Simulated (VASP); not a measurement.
**How U changes ZnCu2SnS4**

Aim: follow the moments and the gap of ZnCu2SnS4 as U grows. The start is a cell from a database of measured crystal structures.

Program: VASP 6.6.1. Level of theory: r2SCAN, spin-polarised from a ferromagnetic start; plane waves and PAW (Sn, Zn, Cu, S), in the first sound run; inputs show where later runs differ. Results are calculated unless marked as measured.

### Step 1. The structure

Symmetry: I-4, No. 82, tetragonal system. Conventional cell: a = 5.434 Å, b = 5.434 Å, c = 10.850 Å, α = 90.00°, β = 90.00°, γ = 90.00°. Sn has 4 S at 2.41 Å nearest. Nearest to Zn lie 4 S at 2.33 Å. Cu has 4 S at 2.33 Å nearest. Nearest to Cu lie 4 S at 2.33 Å. S has 1 Zn at 2.33 Å and 2 Cu at 2.33 Å and 1 Sn at 2.41 Å nearest. Farther neighbours and most contacts between anions are not listed.

### Step 2. Series over U, start order fm, U 0

U penalises partly filled orbitals; repeating the run over U shows how far moments and gap depend on it.

INCAR reads:

```
SYSTEM = ZnCu2SnS4
PREC = Normal
ENCUT = 360
EDIFF = 1E-06
NELM = 150
ISMEAR = 0
SIGMA = 0.05
LREAL = .FALSE.
ALGO = Normal
METAGGA = R2SCAN
LASPH = .TRUE.
NBANDS = 40
ISPIN = 2
MAGMOM = 0 0 0.6 0.6 0 0 0 0
LMAXMIX = 4
LORBIT = 11
LWAVE = .FALSE.
LCHARG = .FALSE.
AMIX = 0.2
BMIX = 1E-04
AMIX_MAG = 0.8
BMIX_MAG = 1E-04
NEDOS = 1200
```

POSCAR reads:

```
ZnCu2SnS4
1.0
   -2.7171000000      2.7171000000      5.4248000000
    2.7171000000     -2.7171000000      5.4248000000
    2.7171000000      2.7171000000     -5.4248000000
Sn Zn Cu S
1 1 2 4
Direct
    0.5000000000      0.5000000000      0.0000000000
    0.2500000000      0.7500000000      0.5000000000
    0.7500000000      0.2500000000      0.5000000000
    0.0000000000      0.0000000000      0.0000000000
    0.6279900000      0.6283900000      0.5128000000
    0.8848100000      0.3720100000      0.0004000000
    0.1155900000      0.1151900000      0.4872000000
    0.3716100000      0.8844100000      0.9996000000
```

KPOINTS reads:

```
Automatic mesh
0
Gamma
5 5 5
0 0 0
```

The projector-augmented-wave data sets are Sn, Zn, Cu and S (PBE family, release 64).

Command:

```
$ mpirun -np 1 vasp_std
```

Log:

```text
[banner, memory and clock lines left out]
running    1 mpi-ranks, on    1 nodes
 distrk:  each k-point on    1 cores,    1 groups
 distr:  one band on    1 cores,    1 groups

 POSCAR found type information on POSCAR SnZnCuS
 POSCAR found :  4 types and       8 ions
|                                                                             |
|               ----> ADVICE to this user running VASP <----                  |
|                                                                             |
|     You enforced a specific xc type in the INCAR file but a different       |
|     [... a line on the potential file left out ...]
|     I HOPE YOU KNOW WHAT YOU ARE DOING!                                     |
|                                                                             |

 LDA part: xc-table for (None), standard interpolation
 POSCAR, INCAR and KPOINTS ok, starting setup
 FFT: planning ... GRIDC
 FFT: planning ... GRID_SOFT
 FFT: planning ... GRID
 WAVECAR not read
 entering main loop
       N       E                     dE             d eps       ncg     rms          rms(c)
DAV:   1     0.410650964563E+03    0.41065E+03   -0.21399E+04  3360   0.134E+03
DAV:   2    -0.409110237745E+02   -0.45156E+03   -0.42860E+03  3480   0.349E+02
DAV:   3    -0.101095436192E+03   -0.60184E+02   -0.58756E+02  4584   0.145E+02
DAV:   4    -0.104377622160E+03   -0.32822E+01   -0.32638E+01  4856   0.356E+01
DAV:   5    -0.104488638496E+03   -0.11102E+00   -0.11093E+00  4728   0.568E+00    0.174E+01
DAV:   6    -0.923671707696E+02    0.12121E+02   -0.19088E+01  4416   0.705E+01    0.136E+01
DAV:   7    -0.919310559718E+02    0.43611E+00   -0.27997E+00  5280   0.277E+01    0.116E+01
DAV:   8    -0.919321266832E+02   -0.10707E-02   -0.14316E+00  5368   0.172E+01    0.741E+00
DAV:   9    -0.919356593296E+02   -0.35326E-02   -0.64904E-01  5440   0.145E+01    0.178E+00
DAV:  10    -0.919249050072E+02    0.10754E-01   -0.80894E-02  5008   0.237E+00    0.112E+00
DAV:  11    -0.919106511044E+02    0.14254E-01   -0.70039E-02  5528   0.539E+00    0.305E-01
DAV:  12    -0.919115923231E+02   -0.94122E-03   -0.15642E-02  4968   0.866E-01    0.126E-01
DAV:  13    -0.919116868042E+02   -0.94481E-04   -0.43883E-04  5368   0.244E-01    0.770E-02
DAV:  14    -0.919117607604E+02   -0.73956E-04   -0.58246E-05  5216   0.148E-01    0.460E-02
DAV:  15    -0.919118192423E+02   -0.58482E-04   -0.38375E-05  4712   0.700E-02    0.196E-02
DAV:  16    -0.919118257721E+02   -0.65298E-05   -0.16924E-05  5320   0.664E-02    0.127E-02
DAV:  17    -0.919118253800E+02    0.39205E-06   -0.19067E-06  2712   0.152E-02
   1 F= -.91911825E+02 E0= -.91911825E+02  d E =-.196324E-10  mag=     0.0000
```

The job ended after 2.7 min (1 MPI rank of Intel Xeon 6975P-C (Granite Rapids), shared host; peak memory 0.29 GiB).

Lines that name or quote the potential files are left out of all logs, and their timing lines are given in words.

Parts of OUTCAR (step 2):

```text
ion  position               nearest neighbor table
   1  0.500  0.500  0.000-   5 2.41   6 2.41   7 2.41   8 2.41
   2  0.250  0.750  0.500-   5 2.33   6 2.33   7 2.33   8 2.33
   3  0.750  0.250  0.500-   6 2.33   7 2.33   8 2.33   5 2.33
   4  0.000  0.000  0.000-   8 2.33   5 2.33   7 2.33   6 2.33
   5  0.628  0.628  0.513-   2 2.33   4 2.33   3 2.33   1 2.41
   6  0.885  0.372  0.000-   2 2.33   4 2.33   3 2.33   1 2.41
   7  0.116  0.115  0.487-   2 2.33   4 2.33   3 2.33   1 2.41
   8  0.372  0.884  1.000-   2 2.33   4 2.33   3 2.33   1 2.41

  LATTYP: Found a body centered tetragonal cell.
 ALAT       =     5.4342000000
 C/A-ratio  =     1.9965404291

 Subroutine GETGRP returns: Found  4 space group operations
 (whereof  4 operations were pure point group operations)

The static configuration has the point symmetry S_4 .

 Found     21 irreducible k-points:

   k-points           NKPTS =     21   k-points in BZ     NKDIM =     21   number of bands    NBANDS=     40

   dimension x,y,z NGX =    32 NGY =   32 NGZ =   32
   dimension x,y,z NGXF=    64 NGYF=   64 NGZF=   64

   ENCUT  =  360.0 eV  26.46 Ry    5.14 a.u.  10.28 10.28 10.28*2*pi/ulx,y,z

   NELECT =      62.0000    total number of electrons

 k-points in reciprocal lattice and weights: Automatic mesh
   0.00000000  0.00000000  0.00000000       0.008
   0.20000000  0.00000000  0.00000000       0.064
   0.40000000 -0.00000000  0.00000000       0.064
   0.20000000  0.20000000  0.00000000       0.064
   0.40000000  0.20000000  0.00000000       0.064
  -0.40000000 -0.20000000 -0.40000000       0.064
  -0.40000000  0.20000000 -0.00000000       0.064
   0.40000000 -0.20000000 -0.20000000       0.064
  -0.20000000  0.20000000  0.00000000       0.032
[...]
-0.40000000  0.40000000  0.40000000       0.032
  -0.40000000 -0.40000000  0.40000000       0.016

 average (electrostatic) potential at core
       1 -49.6741       2 -40.5541       3 -71.3321       4 -71.3586       5 -90.6245
       6 -90.6245       7 -90.6245       8 -90.6245

 E-fermi :   4.4828

 spin component 1
 k-point     1 :       0.0000    0.0000    0.0000
  band No.  band energies     occupation
    ...
     27       2.7855      1.00000
     28       2.9478      1.00000
     29       4.1973      1.00000
     30       4.1974      1.00000
     31       4.2813      1.00000
     32       4.9015      0.00000
     33       6.5327      0.00000
     34       7.4919      0.00000
     35       8.3547      0.00000
     36       8.3547      0.00000
    ...

 k-point     2 :       0.2000    0.0000    0.0000
  band No.  band energies     occupation
    ...
     27       2.9297      1.00000
     28       3.0242      1.00000
     29       3.6091      1.00000
     30       3.9155      1.00000
     31       4.1403      1.00000
     32       5.6723      0.00000
     33       7.1194      0.00000
     34       7.7014      0.00000
     35       8.0757      0.00000
     36       8.2078      0.00000
    ...

 k-point     3 :       0.4000   -0.0000    0.0000
  band No.  band energies     occupation
    ...
     27       3.0343      1.00000
     28       3.1426      1.00000
     29       3.3122      1.00000
     30       3.4363      1.00000
     31       3.8851      1.00000
     32       6.2252      0.00000
     33       7.7000      0.00000
     34       7.8192      0.00000
     35       8.4564      0.00000
     36       8.8334      0.00000
    ...

 k-point     4 :       0.2000    0.2000    0.0000
  band No.  band energies     occupation
    ...
     27       2.9510      1.00000
     28       3.0614      1.00000
     29       3.3487      1.00000
     30       3.9668      1.00000
     31       4.0080      1.00000
     32       5.7332      0.00000
     33       7.3580      0.00000
     34       7.4740      0.00000
     35       7.6603      0.00000
     36       8.4759      0.00000
    ...

 k-point     5 :       0.4000    0.2000    0.0000
  band No.  band energies     occupation
    ...
     27       3.0059      1.00000
     28       3.2403      1.00000
     29       3.3294      1.00000
     30       3.5955      1.00000
     31       3.8375      1.00000
     32       5.9416      0.00000
     33       7.4929      0.00000
     34       7.8399      0.00000
     35       8.3263      0.00000
     36       8.8067      0.00000
    ...

 k-point     6 :      -0.4000   -0.2000   -0.4000
  band No.  band energies     occupation
    ...
     27       3.0985      1.00000
     28       3.2410      1.00000
     29       3.3016      1.00000
     30       3.5995      1.00000
     31       3.8234      1.00000
     32       5.9399      0.00000
     33       7.4933      0.00000
     34       7.8384      0.00000
     35       8.3610      0.00000
     36       8.6877      0.00000
    ...

  Total       -0.4129736     -0.4129736     -0.5144498      0.0000109      0.0000000     -0.0000000
  in kB       -4.1302648     -4.1302648     -5.1451570      0.0001090      0.0000000     -0.0000000
  external PRESSURE =      -4.4685622 kB  Pullay stress =       0.0000000 kB

  energy-cutoff  :      360.00
  volume of cell :      160.20
      direct lattice vectors                 reciprocal lattice vectors
    -2.717100000  2.717100000  5.424800000     0.000000000  0.184019727  0.092169297
     2.717100000 -2.717100000  5.424800000     0.184019727  0.000000000  0.092169297
     2.717100000  2.717100000 -5.424800000     0.184019727  0.184019727  0.000000000

 POSITION                                       TOTAL-FORCE (eV/Angst)
 -----------------------------------------------------------------------------------
      0.00000      0.00000      5.42480         0.000000      0.000000     -0.000000
      2.71710      0.00000      2.71240         0.000000      0.000000     -0.000000
      0.00000      2.71710      2.71240         0.000000     -0.000000     -0.000000
      0.00000      0.00000      0.00000         0.000000      0.000000      0.000000
      1.39442      1.39224      4.03377         0.095661      0.422029     -0.139294
     -1.39224      1.39442      6.81583        -0.422029      0.095661      0.139294
      1.32268      1.32486     -1.39103        -0.095661     -0.422029     -0.139294
      4.10934      1.32268      1.39103         0.422029     -0.095661      0.139294
 -----------------------------------------------------------------------------------
    total drift:                                0.003459      0.003456      0.001305

  FREE ENERGIE OF THE ION-ELECTRON SYSTEM (eV)
  ---------------------------------------------------
  free  energy   TOTEN  =       -91.9118253800 eV

  energy  without entropy=      -91.9118253800  energy(sigma->0) =      -91.91182538

 total charge
# of ion       s       p       d       tot
------------------------------------------
    1        1.271   1.670   0.363   3.304
    2        0.511   0.481   9.814  10.806
    3        0.350   0.355   9.295  10.000
    4        0.350   0.356   9.293   9.999
    5        1.315   2.413   0.000   3.728
    6        1.315   2.413   0.000   3.728
    7        1.315   2.413   0.000   3.728
    8        1.315   2.413   0.000   3.728
--------------------------------------------------
tot          7.741  12.516  28.765  49.022

 magnetization (x)
# of ion       s       p       d       tot
------------------------------------------
    1        0.000  -0.000  -0.000   0.000
    2        0.000  -0.000   0.000  -0.000
    3       -0.000  -0.000  -0.000  -0.000
    4       -0.000  -0.000  -0.000  -0.000
    5        0.000   0.000   0.000   0.000
    6        0.000   0.000   0.000   0.000
    7        0.000   0.000   0.000   0.000
    8        0.000   0.000   0.000   0.000
--------------------------------------------------
tot          0.000   0.000  -0.000   0.000

[... 6 further parts left out ...]
```

The gap is read on the k-mesh alone, so it is an upper bound where the band edges lie off the mesh. The PAW data sets were made with PBE, which is usual practice but a small mismatch for other functionals. The data set Sn keeps the semicore shell frozen, which is cheaper and a little less accurate.

Numbers from this step:

```
electronic steps               : 17
electrons                      : 62
free energy (TOTEN)            : -91.9118 eV
Fermi energy                   : 4.483 eV
metallic                       : no
gap on the k-mesh              : 0.6202 eV
least direct gap on the k-mesh : 0.6202 eV
```

The spin moment in the PAW sphere vanishes on all atoms.

Force by atom:

| atom | x (eV/Å) | y (eV/Å) | z (eV/Å) | size |
| --- | --- | --- | --- | --- |
| Sn1 | 0.000 | 0.000 | 0.000 | 0.000 |
| Zn2 | 0.000 | 0.000 | 0.000 | 0.000 |
| Cu3 | 0.000 | 0.000 | 0.000 | 0.000 |
| Cu4 | 0.000 | 0.000 | 0.000 | 0.000 |
| S5 | 0.096 | 0.422 | -0.139 | 0.455 |
| S6 | -0.422 | 0.096 | 0.139 | 0.455 |
| S7 | -0.096 | -0.422 | -0.139 | 0.455 |
| S8 | 0.422 | -0.096 | 0.139 | 0.455 |

Energy at zero smearing: -91.91183 eV.

### Step 3. Series over U, start order AFM, U 0

This step: r2SCAN, spin-polarised from an antiferromagnetic start; plane waves and PAW (Sn, Zn, Cu, S) (VASP 6.6.1).

INCAR, as its differences from that of step 2:

```diff
@@ -13,3 +13,3 @@
 ISPIN = 2
-MAGMOM = 0 0 0.6 0.6 0 0 0 0
+MAGMOM = 0 0 0.6 -0.6 0 0 0 0
 LMAXMIX = 4
```

POSCAR is that of step 2.

KPOINTS is that of step 2.

Command:

```
$ mpirun -np 1 vasp_std
```

Log:

```text
[banner, memory and clock lines left out]
running    1 mpi-ranks, on    1 nodes
 distrk:  each k-point on    1 cores,    1 groups
 distr:  one band on    1 cores,    1 groups

 POSCAR found type information on POSCAR SnZnCuS
 POSCAR found :  4 types and       8 ions
 [... a notice as in an earlier step ...]

 LDA part: xc-table for (None), standard interpolation
 POSCAR, INCAR and KPOINTS ok, starting setup
 FFT: planning ... GRIDC
 FFT: planning ... GRID_SOFT
 FFT: planning ... GRID
 WAVECAR not read
 entering main loop
       N       E                     dE             d eps       ncg     rms          rms(c)
DAV:   1     0.410805171678E+03    0.41081E+03   -0.21615E+04  3360   0.135E+03
DAV:   2    -0.415346071380E+02   -0.45234E+03   -0.42877E+03  3512   0.349E+02
DAV:   3    -0.100997584260E+03   -0.59463E+02   -0.58017E+02  4560   0.144E+02
DAV:   4    -0.104374384893E+03   -0.33768E+01   -0.33597E+01  4808   0.358E+01
DAV:   5    -0.104495394086E+03   -0.12101E+00   -0.12092E+00  4792   0.589E+00    0.173E+01
DAV:   6    -0.923700418823E+02    0.12125E+02   -0.20214E+01  4400   0.713E+01    0.136E+01
DAV:   7    -0.919307858900E+02    0.43926E+00   -0.28298E+00  5184   0.282E+01    0.116E+01
DAV:   8    -0.919337552329E+02   -0.29693E-02   -0.15066E+00  5376   0.184E+01    0.743E+00
DAV:   9    -0.919347040609E+02   -0.94883E-03   -0.67124E-01  5448   0.147E+01    0.184E+00
DAV:  10    -0.919252618845E+02    0.94422E-02   -0.88215E-02  5064   0.374E+00    0.114E+00
DAV:  11    -0.919107884329E+02    0.14473E-01   -0.61528E-02  5384   0.517E+00    0.302E-01
DAV:  12    -0.919115777014E+02   -0.78927E-03   -0.16968E-02  4320   0.627E-01    0.138E-01
DAV:  13    -0.919116989158E+02   -0.12121E-03   -0.76417E-04  5360   0.282E-01    0.713E-02
DAV:  14    -0.919117740868E+02   -0.75171E-04   -0.59313E-05  4992   0.789E-02    0.391E-02
DAV:  15    -0.919118184161E+02   -0.44329E-04   -0.25989E-05  4664   0.566E-02    0.195E-02
DAV:  16    -0.919118275742E+02   -0.91581E-05   -0.18122E-05  5368   0.682E-02    0.108E-02
DAV:  17    -0.919118256920E+02    0.18822E-05   -0.44096E-06  3312   0.400E-02    0.462E-03
DAV:  18    -0.919118249758E+02    0.71622E-06   -0.97005E-07  2640   0.157E-02
   1 F= -.91911825E+02 E0= -.91911825E+02  d E =-.180699E-10  mag=    -0.0000
```

Run time: 2.8 min. Hardware: 1 MPI rank; peak memory 0.29 GiB.

OUTCAR, selected parts (step 3):

```text
The static configuration has the point symmetry S_4 .

 Found     21 irreducible k-points:

   NELECT =      62.0000    total number of electrons

 E-fermi :   4.4828

 spin component 1
 k-point     1 :       0.0000    0.0000    0.0000
  band No.  band energies     occupation
    ...
     27       2.7846      1.00000
     28       2.9469      1.00000
     29       4.1967      1.00000
     30       4.1969      1.00000
     31       4.2807      1.00000
     32       4.9014      0.00000
     33       6.5326      0.00000
     34       7.4918      0.00000
     35       8.3546      0.00000
     36       8.3547      0.00000
    ...

 k-point     2 :       0.2000    0.0000    0.0000
  band No.  band energies     occupation
    ...
     27       2.9288      1.00000
     28       3.0233      1.00000
     29       3.6084      1.00000
     30       3.9149      1.00000
     31       4.1397      1.00000
     32       5.6722      0.00000
     33       7.1193      0.00000
     34       7.7013      0.00000
     35       8.0757      0.00000
     36       8.2077      0.00000
    ...

 k-point     3 :       0.4000   -0.0000    0.0000
  band No.  band energies     occupation
    ...
     27       3.0335      1.00000
     28       3.1418      1.00000
     29       3.3113      1.00000
     30       3.4355      1.00000
     31       3.8844      1.00000
     32       6.2251      0.00000
     33       7.7000      0.00000
     34       7.8191      0.00000
     35       8.4563      0.00000
     36       8.8333      0.00000
    ...

 k-point     4 :       0.2000    0.2000    0.0000
  band No.  band energies     occupation
    ...
     27       2.9502      1.00000
     28       3.0606      1.00000
     29       3.3479      1.00000
     30       3.9661      1.00000
     31       4.0073      1.00000
     32       5.7331      0.00000
     33       7.3580      0.00000
     34       7.4739      0.00000
     35       7.6603      0.00000
     36       8.4759      0.00000
    ...

  Total       -0.3347319     -0.3347319     -0.4365413      0.0000108      0.0000000      0.0000000
  in kB       -3.3477480     -3.3477480     -4.3659722      0.0001085      0.0000000      0.0000000
  external PRESSURE =      -3.6871561 kB  Pullay stress =       0.0000000 kB

 POSITION                                       TOTAL-FORCE (eV/Angst)
 -----------------------------------------------------------------------------------
      0.00000      0.00000      5.42480         0.000000     -0.000000     -0.000000
      2.71710      0.00000      2.71240         0.000000     -0.000000     -0.000000
      0.00000      2.71710      2.71240         0.000000     -0.000000     -0.000000
      0.00000      0.00000      0.00000         0.000000     -0.000000     -0.000000
      1.39442      1.39224      4.03377         0.096272      0.422296     -0.140127
     -1.39224      1.39442      6.81583        -0.422296      0.096272      0.140127
      1.32268      1.32486     -1.39103        -0.096272     -0.422296     -0.140127
      4.10934      1.32268      1.39103         0.422296     -0.096272      0.140127
 -----------------------------------------------------------------------------------
    total drift:                                0.003459      0.003456      0.001306

  FREE ENERGIE OF THE ION-ELECTRON SYSTEM (eV)
  ---------------------------------------------------
  free  energy   TOTEN  =       -91.9118249758 eV

  energy  without entropy=      -91.9118249758  energy(sigma->0) =      -91.91182498

 total charge
# of ion       s       p       d       tot
------------------------------------------
    1        1.271   1.670   0.363   3.304
    2        0.511   0.481   9.814  10.806
    3        0.350   0.355   9.295  10.000
    4        0.350   0.356   9.294  10.000
    5        1.315   2.413   0.000   3.728
    6        1.315   2.413   0.000   3.728
    7        1.315   2.413   0.000   3.728
    8        1.315   2.413   0.000   3.728
--------------------------------------------------
tot          7.741  12.516  28.765  49.022

 magnetization (x)
# of ion       s       p       d       tot
------------------------------------------
    1        0.000  -0.000  -0.000  -0.000
    2       -0.000  -0.000   0.000  -0.000
    3        0.000  -0.000  -0.000  -0.000
    4        0.000  -0.000   0.000   0.000
    5        0.000   0.000   0.000   0.000
    6        0.000   0.000   0.000   0.000
    7        0.000   0.000   0.000   0.000
    8        0.000   0.000   0.000   0.000
--------------------------------------------------
tot          0.000   0.000   0.000   0.000

[... 8 parts as in an earlier step ...]

[... 4 further parts left out ...]
```

Numbers from this step:

- electronic steps: 18
- gap on the k-mesh: 0.6207 eV
- least direct gap on the k-mesh: 0.6207 eV

Force by atom:

| atom | x (eV/Å) | y (eV/Å) | z (eV/Å) | size |
| --- | --- | --- | --- | --- |
| Sn1 | 0.000 | 0.000 | 0.000 | 0.000 |
| Zn2 | 0.000 | 0.000 | 0.000 | 0.000 |
| Cu3 | 0.000 | 0.000 | 0.000 | 0.000 |
| Cu4 | 0.000 | 0.000 | 0.000 | 0.000 |
| S5 | 0.096 | 0.422 | -0.140 | 0.455 |
| S6 | -0.422 | 0.096 | 0.140 | 0.455 |
| S7 | -0.096 | -0.422 | -0.140 | 0.455 |
| S8 | 0.422 | -0.096 | 0.140 | 0.455 |

Energy at zero smearing: -91.91182 eV.

The run ends at a pressure of -0.37 GPa, with forces up to 0.46 eV/Å.

[end of part 1 of 3]

[Lines on the potential files, build, host, timing and source positions are cut from VASP's logs without a mark.]

[Logs are printed without paths, hosts, clocks, repeated set-up lines and the standing remarks that a program may print on its own settings, such as how far it seeks lower states.]

[Hosts, paths, dates, database ids (printed as entryN), source tags and the programs' standing remarks are cut or masked in the printed files.]

[Runs that stopped without an error message from VASP are left out.]

[In band tables of VASP the shares of atoms and orbitals are scaled to a sum of 1 inside the atoms' spheres.]
